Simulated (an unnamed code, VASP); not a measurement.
**TaRu in two plane-wave programs**

Wanted: the spread between two codes on one cell, functional and k mesh. The cell is taken from a series of runs on this material, whose earlier steps may have relaxed, scaled, displaced or heated it; both programs get it as it stands.

Calculated with the unnamed code; plane waves, with VASP 6.6.1 beside it; PBEsol.

## Step 1: The starting structure

It takes space group P4/mmm (No. 123, tetragonal). Conventional cell: a = 3.022 Å, b = 3.022 Å, c = 3.391 Å, α = 90.00°, β = 90.00°, γ = 90.00°. Nearest to Ta lie 8 Ru at 2.73 Å and 4 Ta at 3.02 Å. Nearest to Ru lie 8 Ta at 2.73 Å and 4 Ru at 3.02 Å. Farther neighbours are not listed.

## Step 2: unnamed code: zone-centre phonons, PBEsol

The unnamed code runs on its PAW soft_1 files.

Second derivatives magnify differences that forces hide, and they need a tight electronic threshold.

input.yaml

```yaml
crystal:
  lattice:
    - [3.0215277711, 0.0, 0.0]
    - [0.0, 3.0215277711, 0.0]
    - [0.0, 0.0, 3.3913102327]
  atoms:
    - { symbol: Ta, position: [0.5, 0.5, 0.5] }
    - { symbol: Ru, position: [0.0, 0.0, 0.0] }
kpoints:
  mp_grid: { grid: [16, 16, 16] }
hamiltonian:
  xc: pbesol
  pseudopotentials: { kind: paw, paw: { folder: soft_1 }, xc_functional: pbe }
scf:
  occupations: { method: fermi_dirac, width: 0.1 }
output:
  eigenvalues: true
phonons:
  method: dfpt
  qpoints:
    - [0, 0, 0]
    - [0.0, 0.0625, 0.0]
    - [0.0, 0.1875, 0.0]
    - [0.0, 0.3125, 0.0]
    - [0.0, 0.4375, 0.0]
```

Launch:

```console
$ dft run input.yaml --threads 4 --pin off --max-ram 12288MiB --backend cpu --events-out ev --progress --plain --runs-dir out
```

Numbers of over 12 decimals in the logs are rounded to 6 here.

Output:

```text
Engine: dft, aarch64-unknown-linux-gnu
Pseudopotentials: kind: paw
Pseudopotential: Ta, paw, valence charge 13, recommended cutoff 420 eV (normal), soft_1/Ta.paw
Pseudopotential: Ru, paw, valence charge 16, recommended cutoff 420 eV (normal), soft_1/Ru.paw
Functional definition: PBEsol
  exchange = pbesol_x
  correlation = pbesol_c
Crystal: 2 atoms, lattice volume = 30.961 Å³
Basis set: ecut = 420 eV, 595 PW (Γ), exchange–correlation on 48×48×48 points (8 copies of the dense FFT grid, shifted against one another)
Bands: 19, of which v1, the nominal top of the filled ones, is band 15 counted from 1 (14 counted from 0)
Symmetry: 16 space group operations
k-points: 405 of 4096
Non-local potential: Ta, projectors of the file, l = 0: 3, l = 1: 2, l = 2: 2, l = 3: 1
Non-local potential: Ru, projectors of the file, l = 0: 3, l = 1: 2, l = 2: 2, l = 3: 1
PAW form: soft (Blöchl's): semilocal exchange-correlation on the pseudo side does not see the compensation charge
PAW frozen core: Ta, regenerated for the run's functional, and the local potential with it (the file was generated under x = pbe(κ = 0.804, μ = 0.219515), c = pbe(β = 0.066725))
PAW frozen core: Ru, regenerated for the run's functional, and the local potential with it (the file was generated under x = pbe(κ = 0.804, μ = 0.219515), c = pbe(β = 0.066725))
PAW one-centre angular grid: Ta, 590 points (default); XC on 64 Gauss nodes
PAW one-centre angular grid: Ru, 590 points (default); XC on 64 Gauss nodes
Initial density: superposition of atomic densities (chi_scale 0.1, normalization cell, long waves kept (reshape's long-wave potential 0.00 eV rms))
Initial wavefunctions: pseudopotential atomic-orbital guess
Functional: x = pbesol(κ = 0.804, μ = 0.123457), c = pbesol(β = 0.046)
SCF iter   1: F=—  HF=-15628.691940 eV  |F-HF|=—  |Δ(HF+E_count)|=         —  Δρ=2.47e-1  dr2=3.16e1  ethr=3.10e-3  ⟨swp⟩=4.9  Hψ=30534  notcnv=0
preconditioner: auto → none  [metal: Δε(μ)=0.001 eV  Ē_g=5.817 eV  σ=0.100 eV  W_gap=0.00  n_scr=6 (ndim 8)  ℏωp=24.1 eV  f_vac=0.000  D(μ)=2.04/eV (n_scr^D=18)  sad-step TF]
SCF iter   2: F=—  HF=-15626.520380 eV  |F-HF|=—  |Δ(HF+E_count)|=    2.17e0  Δρ=1.73e-1  dr2=1.66e1  ethr=3.10e-3  ⟨swp⟩=2.3  Hψ=16516  notcnv=0
SCF iter   3: F=—  HF=-15624.586549 eV  |F-HF|=—  |Δ(HF+E_count)|=    1.93e0  Δρ=2.15e-2  dr2=9.05e-2  ethr=3.10e-3  ⟨swp⟩=2.9  Hψ=15623  notcnv=0  defer=1
SCF iter   4: F=—  HF=-15624.576199 eV  |F-HF|=—  |Δ(HF+E_count)|=   1.04e-2  Δρ=4.89e-3  dr2=7.97e-3  ethr=3.12e-4  ⟨swp⟩=1.3  Hψ=11023  notcnv=0
SCF iter   5: F=—  HF=-15624.574643 eV  |F-HF|=—  |Δ(HF+E_count)|=   1.56e-3  Δρ=1.09e-3  dr2=5.70e-4  ethr=2.75e-5  ⟨swp⟩=2.4  Hψ=11583  notcnv=0
SCF iter   6: F=—  HF=-15624.574533 eV  |F-HF|=—  |Δ(HF+E_count)|=   1.10e-4  Δρ=2.30e-4  dr2=1.46e-5  ethr=1.97e-6  ⟨swp⟩=2.4  Hψ=11022  notcnv=0
SCF iter   7: F=—  HF=-15624.574533 eV  |F-HF|=—  |Δ(HF+E_count)|=   3.41e-7  Δρ=4.35e-5  dr2=3.14e-7  ethr=5.04e-8  ⟨swp⟩=2.5  Hψ=11948  notcnv=0
SCF iter   8: F=—  HF=-15624.574531 eV  |F-HF|=—  |Δ(HF+E_count)|=   2.20e-6  Δρ=1.01e-5  dr2=2.88e-8  ethr=1.08e-9  ⟨swp⟩=2.1  Hψ=12836  notcnv=0
SCF iter   9: F=—  HF=-15624.574531 eV  |F-HF|=—  |Δ(HF+E_count)|=   4.71e-9  Δρ=8.41e-7  dr2=1.45e-10  ethr=9.91e-11  ⟨swp⟩=2.4  Hψ=11211  notcnv=0
SCF iter  10: F=-15624.574531 eV  HF=-15624.574531 eV  |F-HF|=1.46e-11  |Δ(HF+E_count)|=  2.36e-11  Δρ=1.70e-7  dr2=8.10e-12  ethr=1.00e-12  ⟨swp⟩=5.4  Hψ=33319  notcnv=0
the search or the solves at the SCF's close seem to have found levels that the self-consistency loop had missed (the run counts 1). By its estimate they hold under 1e-12 electrons; where the run keeps them, the occupations were computed again with them
SCF 1 converged in 10 iterations: F = -15624.574531 eV  dr2 = 8.10e-12
  greatest PAW one-centre occupation: 1.000 electrons in one spin orbital (limit 2), on the Ru atom at site 1 (counted from 0), in its partial waves of l = 0
NSCF: frozen V_eff on 405 k-points
NSCF: frozen V_eff on 729 k-points
DFPT response loops at q = (0, 0, 0) (fractional): preconditioner auto → Kerker (q_TF=auto, 2.699 Å⁻¹) (partly filled bands, converged f_vac=0.000); β = 1.00, the filter's whole step (`scf.mixing.beta` (0.50) is not read by the response loops under this deck's `scf.mixing.preconditioner`; to damp them name `kerker` or `kerker_dos`, under which they read `scf.mixing.beta`, and type it under 1.00, their step now; both keys bind the ground state too); Broyden in place of MSR1
NSCF: frozen V_eff on 2592 k-points
DFPT response loops at q = (0, 0.0625, 0) (fractional): mixed as the last ones told, above
NSCF: frozen V_eff on 2592 k-points
DFPT response loops at q = (0, 0.1875, 0) (fractional): mixed as the last ones told, above
NSCF: frozen V_eff on 2592 k-points
DFPT response loops at q = (0, 0.3125, 0) (fractional): mixed as the last ones told, above
NSCF: frozen V_eff on 2592 k-points
DFPT response loops at q = (0, 0.4375, 0) (fractional): mixed as the last ones told, above
SCF converged after 10 iterations
Free energy (F): -15624.574531 eV
Harris-Foulkes:  -15624.574531 eV  (|F-HF|=1.46e-11)
Internal energy: -15624.511663 eV  (E = F + TS)
E sigma→0 (E₀):  -15624.543097 eV
Entropy (-TS):   -0.062868 eV (-31.434 meV/atom)
Fermi energy:    21.576605 eV
--- Per-component energies (eV) ---
  E_band       = -166.126198
  E_kinetic    = 853.550070
  E_local      = -1906.993260  (includes V_loc(G=0)·N_el)
  E_nonlocal   = 407.271081
  E_hartree    = 660.626538
  E_xc         = -488.338402
  E_vxc        = -448.542617  (∫ρ·V_xc dr)
  E_paw        = -11621.975323  (= ΣΔE_a)
  E_vpaw       = -392.665422  (= ΣTr[D̂ρ^β])
  E_aug_tail   = 0.000738  (compensation charges beyond the density's cutoff)
  E_ewald      = -3529.120114
  E_core_change = 0.467009  (= ΣΔE_core)
  E_smearing   = -0.062868  (= −TS)
  E_closure    = 0.000000  (closes the sum)
  Σ components = -15624.574531   (vs F -15624.574531, Δ=0.00e0)
--- Band table (eV; the first three rows and the last of 405) ---
  k-point 0: bands = [... 11 lower, 19.1871, 19.1871, 20.1551, 21.9789, 23.4817, 26.0867, 26.2104, 26.2104]
  k-point 1: bands = [... 11 lower, 19.2004, 19.2004, 20.1758, 21.8853, 23.4668, 25.9790, 25.9790, 26.0411]
  k-point 2: bands = [... 11 lower, 19.2407, 19.2407, 20.2362, 21.6182, 23.4117, 25.4193, 25.4193, 25.9106]
  k-point 404: bands = [... 11 lower, 18.2654, 19.0131, 19.0131, 21.2257, 21.9860, 25.3757, 27.0053, 29.3636]
--- Phonons (Γ-DFPT): 4 representative perturbations + reference (Σ response iterations 12) ---
  ASR residual: 1.498e-3 → 0.000e0 eV/Å²; symmetrization residual: 4.539e-6 eV/Å²
  ASR residual per site (eV/Å²): 7.35e-4 1.50e-3
  Γ frequencies (cm⁻¹): 0.00 0.00 0.00 147.57 154.95 154.95
  non-analytic LO–TO correction: not included (Born effective charges unavailable; polar crystals: no LO–TO splitting at Γ)
--- Phonons (arbitrary-q DFPT): 5 explicit q-points ---
  q = [0, 0, 0] (of the zone-centre solve; hermiticity 1.58e-6, symmetrization 6.40e-13): -0.00 0.00 0.00 147.57 154.95 154.95
  q = [0, 0.0625, 0] (6 solved perturbations on 1296 of 4096 k-point pairs; hermiticity 2.46e-6, symmetrization 1.46e-11): 14.78 14.98 35.04 147.55 155.14 156.57
  q = [0, 0.1875, 0] (6 solved perturbations on 1296 of 4096 k-point pairs; hermiticity 3.53e-6, symmetrization 3.52e-11): 43.17 45.91 95.95 152.01 156.66 170.23
  q = [0, 0.3125, 0] (6 solved perturbations on 1296 of 4096 k-point pairs; hermiticity 1.66e-6, symmetrization 3.56e-11): 68.26 77.16 144.74 154.14 161.48 186.67
  q = [0, 0.4375, 0] (6 solved perturbations on 1296 of 4096 k-point pairs; hermiticity 8.88e-7, symmetrization 3.69e-11): 84.06 104.62 139.04 159.87 181.92 202.62
  sum rule: each row above includes the acoustic sum rule's correction from the zone centre's row sums; it moved no ω² by more than (2.01 cm⁻¹)²
```

Elapsed: 7.6 min, on 4 threads of Arm Neoverse V1, shared host; peak memory 2.1 GiB.

The column dr2 measures how far the density is from self-consistency, as an energy; F and HF (Harris–Foulkes) agree once it is small.

[end of part 1 of 2]

[Lines on the potential files, build, host, timing and source positions are cut from VASP's logs without a mark.]

[Logs are printed without paths, hosts, clocks, repeated set-up lines and the standing remarks that a program may print on its own settings, such as how far it seeks lower states.]

[Hosts, paths, dates, database ids (printed as entryN), source tags and the programs' standing remarks are cut or masked in the printed files.]

[VASP runs that did not converge can be left out without a line of their own.]
